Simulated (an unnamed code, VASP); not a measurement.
# SnS2 (Berndtite-2T) in two plane-wave programs, part 2 of 2

Wanted: the spread between two codes on one cell, functional and k mesh. The cell is taken from a series of runs on this material, whose earlier steps may have relaxed, scaled, displaced or heated it; both programs get it as it stands.

VASP 6.6.1 and the unnamed code.

So far: Set-up; VASP: zone-centre phonons, PBE with D3(BJ).

## (3) the unnamed code: zone-centre phonons, PBE with D3(BJ)

Level of this step: the unnamed code beside VASP: Kohn-Sham DFT, plane waves, PBE with D3(BJ) (unnamed code).

The unnamed code runs on its PAW soft_1 files.

The same cell, functional and mesh now go to the unnamed code, which takes its cutoff from its data sets.

input.yaml reads:

```yaml
crystal:
  lattice:
    - [3.6602236909, 0.0, 0.0]
    - [-1.8301118454, 3.1698466999, 0.0]
    - [0.0, 0.0, 6.0389148167]
  atoms:
    - { symbol: S, position: [0.3333333334, 0.6666666666, 0.2461533544] }
    - { symbol: S, position: [0.6666666666, 0.3333333334, 0.7538466456] }
    - { symbol: Sn, position: [0.0, 0.0, 0.0] }
kpoints:
  mp_grid: { grid: [12, 12, 8] }
hamiltonian:
  xc: pbe
  dispersion: d3bj
  pseudopotentials: { kind: paw, paw: { folder: soft_1 } }
scf:
  occupations: { method: fixed }
output:
  eigenvalues: true
phonons:
  method: dfpt
  dielectric: true
  rigid_motions: translations
```

Started as:

```bash
$ dft run input.yaml --threads 4 --pin off --max-ram 10240MiB --backend cpu --events-out ev --progress --plain --runs-dir out
```

Numbers of over 12 decimals in the logs are rounded to 6 here.

The log of the run:

```text
Engine: dft, aarch64-unknown-linux-gnu
Pseudopotentials: kind: paw
Pseudopotential: S, paw, valence charge 6, recommended cutoff 420 eV (normal), soft_1/S.paw
Pseudopotential: Sn, paw, valence charge 14, recommended cutoff 420 eV (normal), soft_1/Sn.paw
Functional definition: PBE
  parameter kappa = 0.804
  parameter beta = 0.066725
  exchange = pbe_x(kappa = kappa, mu = beta*pi^2/3)
  correlation = pbe_c(beta = beta)
Crystal: 3 atoms, lattice volume = 70.066 Å³
Basis set: ecut = 420 eV, 1353 PW (Γ), exchange–correlation on 50×50×90 points (8 copies of the dense FFT grid, shifted against one another)
Bands: 17, of which v1, the nominal top of the filled ones, is band 13 counted from 1 (12 counted from 0)
Symmetry: 12 space group operations
k-points: 320 of 1152 (irreducible under 2 space group operations, time reversal used)
Non-local potential: S, projectors of the file, l = 0: 2, l = 1: 2, l = 2: 1
Non-local potential: Sn, projectors of the file, l = 0: 2, l = 1: 2, l = 2: 2, l = 3: 1
PAW form: soft (Blöchl's): semilocal exchange-correlation on the pseudo side does not see the compensation charge
PAW one-centre angular grid: S, 110 points (default); XC on 64 Gauss nodes
PAW one-centre angular grid: Sn, 590 points (default); XC on 64 Gauss nodes
Initial density: superposition of atomic densities (chi_scale 0.1, normalization cell, long waves kept (reshape's long-wave potential 0.09 eV rms))
Initial wavefunctions: pseudopotential atomic-orbital guess
Functional: x = pbe(κ = 0.804, μ = 0.219515), c = pbe(β = 0.066725)
SCF iter   1: F=—  HF=-7830.674654 eV  |F-HF|=—  |Δ(HF+E_count)|=         —  Δρ=3.17e-2  dr2=8.26e-1  ethr=3.10e-3  ⟨swp⟩=5.0  Hψ=26852  notcnv=0  defer=618
preconditioner: auto → Resta (q_TF=auto, 2.313 Å⁻¹)  ε∞=3.0  [insulator: Δε(μ)=1.616 eV  Ē_g=16.145 eV  n_scr=22 (ndim 8)  ℏωp=22.6 eV  f_vac=0.012  ε∞_Penn≈3.0]
SCF iter   2: F=—  HF=-7830.489902 eV  |F-HF|=—  |Δ(HF+E_count)|=   1.85e-1  Δρ=1.65e-2  dr2=1.83e-1  ethr=3.10e-3  ⟨swp⟩=2.0  Hψ=8506  notcnv=0  defer=579
SCF iter   3: F=—  HF=-7830.467766 eV  |F-HF|=—  |Δ(HF+E_count)|=   2.21e-2  Δρ=3.15e-3  dr2=5.48e-3  ethr=7.05e-4  ⟨swp⟩=2.0  Hψ=7727  notcnv=0  defer=628
SCF iter   4: F=—  HF=-7830.469963 eV  |F-HF|=—  |Δ(HF+E_count)|=   2.20e-3  Δρ=9.03e-4  dr2=1.05e-3  ethr=2.11e-5  ⟨swp⟩=3.6  Hψ=11072  notcnv=0  defer=635
SCF iter   5: F=—  HF=-7830.469664 eV  |F-HF|=—  |Δ(HF+E_count)|=   3.00e-4  Δρ=2.70e-4  dr2=9.47e-5  ethr=4.03e-6  ⟨swp⟩=2.1  Hψ=10197  notcnv=0  defer=635
SCF iter   6: F=—  HF=-7830.469741 eV  |F-HF|=—  |Δ(HF+E_count)|=   7.70e-5  Δρ=1.76e-4  dr2=5.56e-5  ethr=3.64e-7  ⟨swp⟩=2.8  Hψ=9517  notcnv=0  defer=635
SCF iter   7: F=—  HF=-7830.469729 eV  |F-HF|=—  |Δ(HF+E_count)|=   1.20e-5  Δρ=7.02e-5  dr2=5.84e-6  ethr=2.14e-7  ⟨swp⟩=2.0  Hψ=6663  notcnv=0  defer=236
SCF iter   8: F=—  HF=-7830.469727 eV  |F-HF|=—  |Δ(HF+E_count)|=   1.22e-6  Δρ=8.63e-6  dr2=6.79e-8  ethr=2.25e-8  ⟨swp⟩=2.0  Hψ=7355  notcnv=0  defer=11
SCF iter   9: F=—  HF=-7830.469727 eV  |F-HF|=—  |Δ(HF+E_count)|=   1.75e-7  Δρ=2.36e-6  dr2=7.35e-9  ethr=2.61e-10  ⟨swp⟩=2.5  Hψ=9593  notcnv=0  defer=6
SCF iter  10: F=—  HF=-7830.469727 eV  |F-HF|=—  |Δ(HF+E_count)|=   8.42e-9  Δρ=2.96e-7  dr2=1.03e-10  ethr=1.00e-12  ⟨swp⟩=9.2  Hψ=45525  notcnv=0
SCF iter  11: F=-7830.469727 eV  HF=-7830.469727 eV  |F-HF|=1.82e-12  |Δ(HF+E_count)|=  1.70e-10  Δρ=6.79e-8  dr2=4.27e-12  ethr=1.00e-12  ⟨swp⟩=7.7  Hψ=28177  notcnv=0
SCF 1 converged in 11 iterations: F = -7830.469727 eV  dr2 = 4.27e-12
  greatest PAW one-centre occupation: 0.993 electrons in one spin orbital (limit 2), on the Sn atom at site 2 (counted from 0), in its partial waves of l = 2
DFPT response loops at Γ: preconditioner auto → Resta (q_TF=auto, 2.313 Å⁻¹)  ε∞=6.4 (no band partly filled); β = 1.00, the filter's whole step (`scf.mixing.beta` (0.50) is not read by the response loops at its default; to damp them type it under 1.00, their step now; it binds the ground state too); Broyden in place of MSR1
── the response to a field inside a basis, on 12×12×8 k-points: an SCF that follows is theirs, and a resumed run solves both again ──
Bands: 14, of which v1, the nominal top of the filled ones, is band 13 counted from 1 (12 counted from 0)
k-points: 312 of 1152 (irreducible under 4 space group operations)
Initial density: handed on by an earlier stage of this run
Initial wavefunctions: pseudopotential atomic-orbital guess (no wavefunctions were taken with the density)
Eigensolver: Dense (312 Hₖ)
SCF iter   1: F=—  HF=-7830.460212 eV  |F-HF|=—  |Δ(HF+E_count)|=         —  Δρ=1.03e-4  dr2=1.31e-6  ethr=1.00e-1
preconditioner: auto → Resta (q_TF=auto, 2.313 Å⁻¹)  ε∞=3.9  [insulator: Δε(μ)=1.458 eV  Ē_g=13.380 eV  n_scr=22 (ndim 8)  ℏωp=22.6 eV  f_vac=0.030  ε∞_Penn≈3.9]
SCF iter   2: F=—  HF=-7830.460216 eV  |F-HF|=—  |Δ(HF+E_count)|=   3.44e-6  Δρ=5.48e-5  dr2=4.24e-7  ethr=5.03e-9
SCF iter   3: F=-7830.460217 eV  HF=-7830.460217 eV  |F-HF|=6.48e-9  |Δ(HF+E_count)|=   1.41e-6  Δρ=6.28e-6  dr2=1.80e-8  ethr=1.63e-9
SCF 1 converged in 3 iterations: F = -7830.460217 eV  dr2 = 1.80e-8
DFPT response loops at Γ: mixed as the last ones told, above
SCF converged after 11 iterations
Free energy (F): -7830.469727 eV
Harris-Foulkes:  -7830.469727 eV  (|F-HF|=1.82e-12)
Internal energy: -7830.469727 eV  (E = F + TS)
E sigma→0 (E₀):  -7830.469727 eV
Fermi energy:    6.056702 eV
--- Per-component energies (eV) ---
  E_band       = -127.746200
  E_kinetic    = 378.965070
  E_local      = -1820.699937  (includes V_loc(G=0)·N_el)
  E_nonlocal   = 214.414179
  E_hartree    = 845.083715
  E_xc         = -302.350038
  E_vxc        = -244.117279  (∫ρ·V_xc dr)
  E_paw        = -5589.107585  (= ΣΔE_a)
  E_vpaw       = -346.475945  (= ΣTr[D̂ρ^β])
  E_aug_tail   = 0.000294  (compensation charges beyond the density's cutoff)
  E_ewald      = -1555.827112
  E_disp       = -0.948314  (pairwise vdW)
  E_smearing   = -0.000000  (= −TS)
  E_closure    = 0.000000  (closes the sum)
  Σ components = -7830.469727   (vs F -7830.469727, Δ=0.00e0)
--- Band table (eV; the first three rows and the last of 320) ---
  k-point 0: bands = [... 9 lower, 5.5418, 5.8292, 5.8292, 6.0168, 8.0167, 9.8263, 11.5486, 11.5486]
  k-point 1: bands = [... 9 lower, 5.5289, 5.7224, 5.8476, 5.8476, 8.2445, 9.8348, 11.5174, 11.5174]
  k-point 2: bands = [... 9 lower, 5.5026, 5.5026, 5.8873, 5.8873, 8.6595, 9.8539, 11.4442, 11.4442]
  k-point 319: bands = [... 9 lower, 2.6926, 3.5022, 5.4389, 5.7060, 8.8621, 11.3268, 12.0069, 12.9002]
--- Phonons (Γ-DFPT): 4 representative perturbations + reference, on 320 of 1152 k-points (Σ response iterations 12) ---
  k mesh reduced under 2 symmetry operations, with k and −k counted as one. Each operation leaves every solved perturbation unchanged. A smaller set is not considered because the run solves the response to a homogeneous field
  ASR residual: 7.674e-5 → 0.000e0 eV/Å²; symmetrization residual: 3.571e-6 eV/Å²
  pairwise dispersion correction: d3bj (s6 = 1.0, s8 = 0.7875, a1 = 0.4289, a2_bohr = 4.4407), with the weights of each atom's references fixed at the reference crystal's, and the forces and stress that the weights' published response gives there kept as a pressure on the atom's counted neighbours (hamiltonian.dispersion)
  ASR residual per site (eV/Å²): 7.67e-5 7.67e-5 6.67e-5
  Γ frequencies (cm⁻¹): 0.00 0.00 0.00 199.34 199.34 200.69 200.69 305.52 336.89
  ε∞ (high-frequency dielectric tensor):
        8.330456     0.000000     0.000000
        0.000000     8.330456     0.000000
        0.000000     0.000000     5.631364
  ε⁰ (static dielectric tensor: ions relaxed, cell fixed):
       18.385689     0.000000     0.000000
        0.000000    18.385689     0.000000
        0.000000     0.000000     6.066021
  ε⁰ − ε∞ (ionic part):
       10.055234    -0.000000     0.000000
       -0.000000    10.055234     0.000000
        0.000000     0.000000     0.434658
  softest optical mode at Γ: 199.34 cm⁻¹; the repairs (sum rule, projections) moved no ω² at Γ by more than (0.96 cm⁻¹)²
  Born effective charges Z* (e; rows j = field, columns β = displacement):
    site 0:
        -2.44988   -0.00000   -0.00000
        -0.00000   -2.44988   -0.00000
        -0.00000   -0.00000   -0.85504
    site 1:
        -2.44988   -0.00000   -0.00000
        -0.00000   -2.44988   -0.00000
        -0.00000   -0.00000   -0.85504
    site 2:
         4.89976    0.00000    0.00000
         0.00000    4.89976    0.00000
         0.00000    0.00000    1.71008
  Z* charge neutrality: 2.282e-3 e pre-enforcement
  solved inside a basis spanned on kpoints, on 12×12×8 k-points, its susceptibility summed on 16×16×8: ε∞ is read to err by 3.4e-2, Z* by 2.4e-2 e (field_mesh: kpoints solves on kpoints); Z* is corrected for what the basis lacks
  optical modes at Γ without the LO–TO term, one row a degenerate level:
      ω (cm⁻¹)  modes    IR ((D/Å)²/amu)
        199.34      2             0.0000
        200.69      2            26.6078
        305.52      1             0.0000
        336.89      1             1.6205
  optical modes at Γ + LO–TO along q̂ = [1.0000, 0.0000, 0.0000]:
      ω (cm⁻¹)  modes    IR ((D/Å)²/amu)
        199.34      2             0.0000
        200.69      1            13.3039
[...]
optical modes at Γ + LO–TO along q̂ = [0.0000, 1.0000, 0.0000]:
      ω (cm⁻¹)  modes    IR ((D/Å)²/amu)
[...]
200.69      1            13.3039
        298.14      1            13.3039
        305.52      1             0.0000
        336.89      1             1.6205
  optical modes at Γ + LO–TO along q̂ = [0.0000, 0.0000, 1.0000]:
      ω (cm⁻¹)  modes    IR ((D/Å)²/amu)
        199.34      2             0.0000
        200.69      2            26.6078
        305.52      1             0.0000
        349.65      1             1.6205
```

Elapsed: 1.9 min, on 4 threads of Arm Neoverse V2, shared host; peak memory 1.6 GiB.

## (4) Comparison

Known differences besides the potentials themselves: fixed occupations in the unnamed code, narrow Gaussian smearing in VASP; the cutoff is 420 eV in the unnamed code and 500 eV in VASP; the unnamed code takes the dispersion share of the force constants at frozen C6 weights, VASP differentiates the full forces; VASP uses finite displacements, the unnamed code perturbation theory. Total energies have different zeros and are not compared.

Both answers:

```csv
quantity,unnamed code,VASP,difference
optical mode 1 to 2 (cm⁻¹),199.3,198.2,+0.57 %
optical mode 3 to 4 (cm⁻¹),200.7,199.3,+0.69 %
optical mode 5 (cm⁻¹),305.5,305.7,-0.05 %
optical mode 6 (cm⁻¹),336.9,337.4,-0.14 %
```

Modes are paired by rising frequency, not by their patterns, so a pair may set unlike modes beside each other; they are those without the splitting of longitudinal modes.

## (5) Outcome

* r.m.s. difference of the optical zone-centre modes, each program's sorted by frequency (zone-centre phonons, PBE with D3(BJ)): 1.0 cm⁻¹
* difference in optical mode 3 to 4 (zone-centre phonons, PBE with D3(BJ)): +0.7 %

The r.m.s. difference of the optical zone-centre modes, each program's sorted by frequency is 1.0 cm⁻¹ (zone-centre phonons, PBE with D3(BJ)). Among the rows given in per cent, the largest difference of the zone-centre phonons, PBE with D3(BJ) pair is in optical mode 3 to 4, +0.7 %. Such differences can come from data sets, numerical settings and the points named under the comparisons, not from the functional's error against experiment.

[Lines on the potential files, build, host, timing and source positions are cut from VASP's logs without a mark.]

[Logs are printed without paths, hosts, clocks, repeated set-up lines and the standing remarks that a program may print on its own settings, such as how far it seeks lower states.]

[Hosts, paths, dates, database ids (printed as entryN), source tags and the programs' standing remarks are cut or masked in the printed files.]

[VASP runs that did not converge can be left out without a line of their own.]
